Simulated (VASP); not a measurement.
Wanted: the native input for a VASP 6.6.1 run.

* Task: single point
* Functional: PBEsol
* Potentials or basis: VASP PAW PBE potentials, release 64 (Sn_d, Bi_d)
* Cutoff: 520 eV
* k mesh: 10 × 10 × 10
* Occupations: gaussian, width 0.1 eV
* Spin: no spin polarisation
* Dipole correction: no
* Further INCAR settings: ALGO = Fast; EDIFF = 1e-06; NBANDS = 36

The structure of Sn3Bi lies in POSCAR:

```
Sn3Bi
1.0
    0.0000000000      3.8717100126      3.8717100126
    3.8717100126      0.0000000000      3.8717100126
    3.8717100126      3.8717100126      0.0000000000
Sn Bi
3 1
Direct
    0.0000000000      0.0000000000      0.0000000000
    0.2500000000      0.2500000000      0.2500000000
    0.7500000000      0.7500000000      0.7500000000
    0.5000000000      0.5000000000      0.5000000000
```

One way to write it, as run:

INCAR

```
SYSTEM = Sn3Bi
  ALGO = Fast
  EDIFF = 1E-6
  ENCUT = 520
  GGA = PS
  ISIF = 2
  ISMEAR = 0
  LASPH = .True.
  LCHARG = .True.
  LELF = .True.
  LREAL = .False.
  LVHAR = .True.
  LWAVE = .False.
  NBANDS = 36
  NELM = 60
  PREC = Accurate
  SIGMA = 0.1
```

KPOINTS

```
k-points
0
Gamma
  10 10 10
  0 0 0
```

Potentials or basis: VASP PAW PBE potentials, release 64 (Sn_d, Bi_d).

Launch:

```sh
$ cat potpaw_PBE.64/Sn_d/POTCAR potpaw_PBE.64/Bi_d/POTCAR > POTCAR
$ mpirun -np 1 vasp_std > vasp.out
```

Results of the run:

| Property | Result |
| --- | --- |
| Pressure | -2.9 GPa |
| Band gap on the k mesh | zero (an odd number of electrons rules out a gap without spin polarisation) |

Caveat: the PAW data sets were made with another functional, which shifts forces and pressure a little; spin-orbit coupling is left out, which moves the levels of the heavy elements.

Wall time 3 min on 1 thread of Intel(R) Xeon(R) 6975P-C (Granite Rapids), with other jobs on the host, peak memory 0.35 GiB.
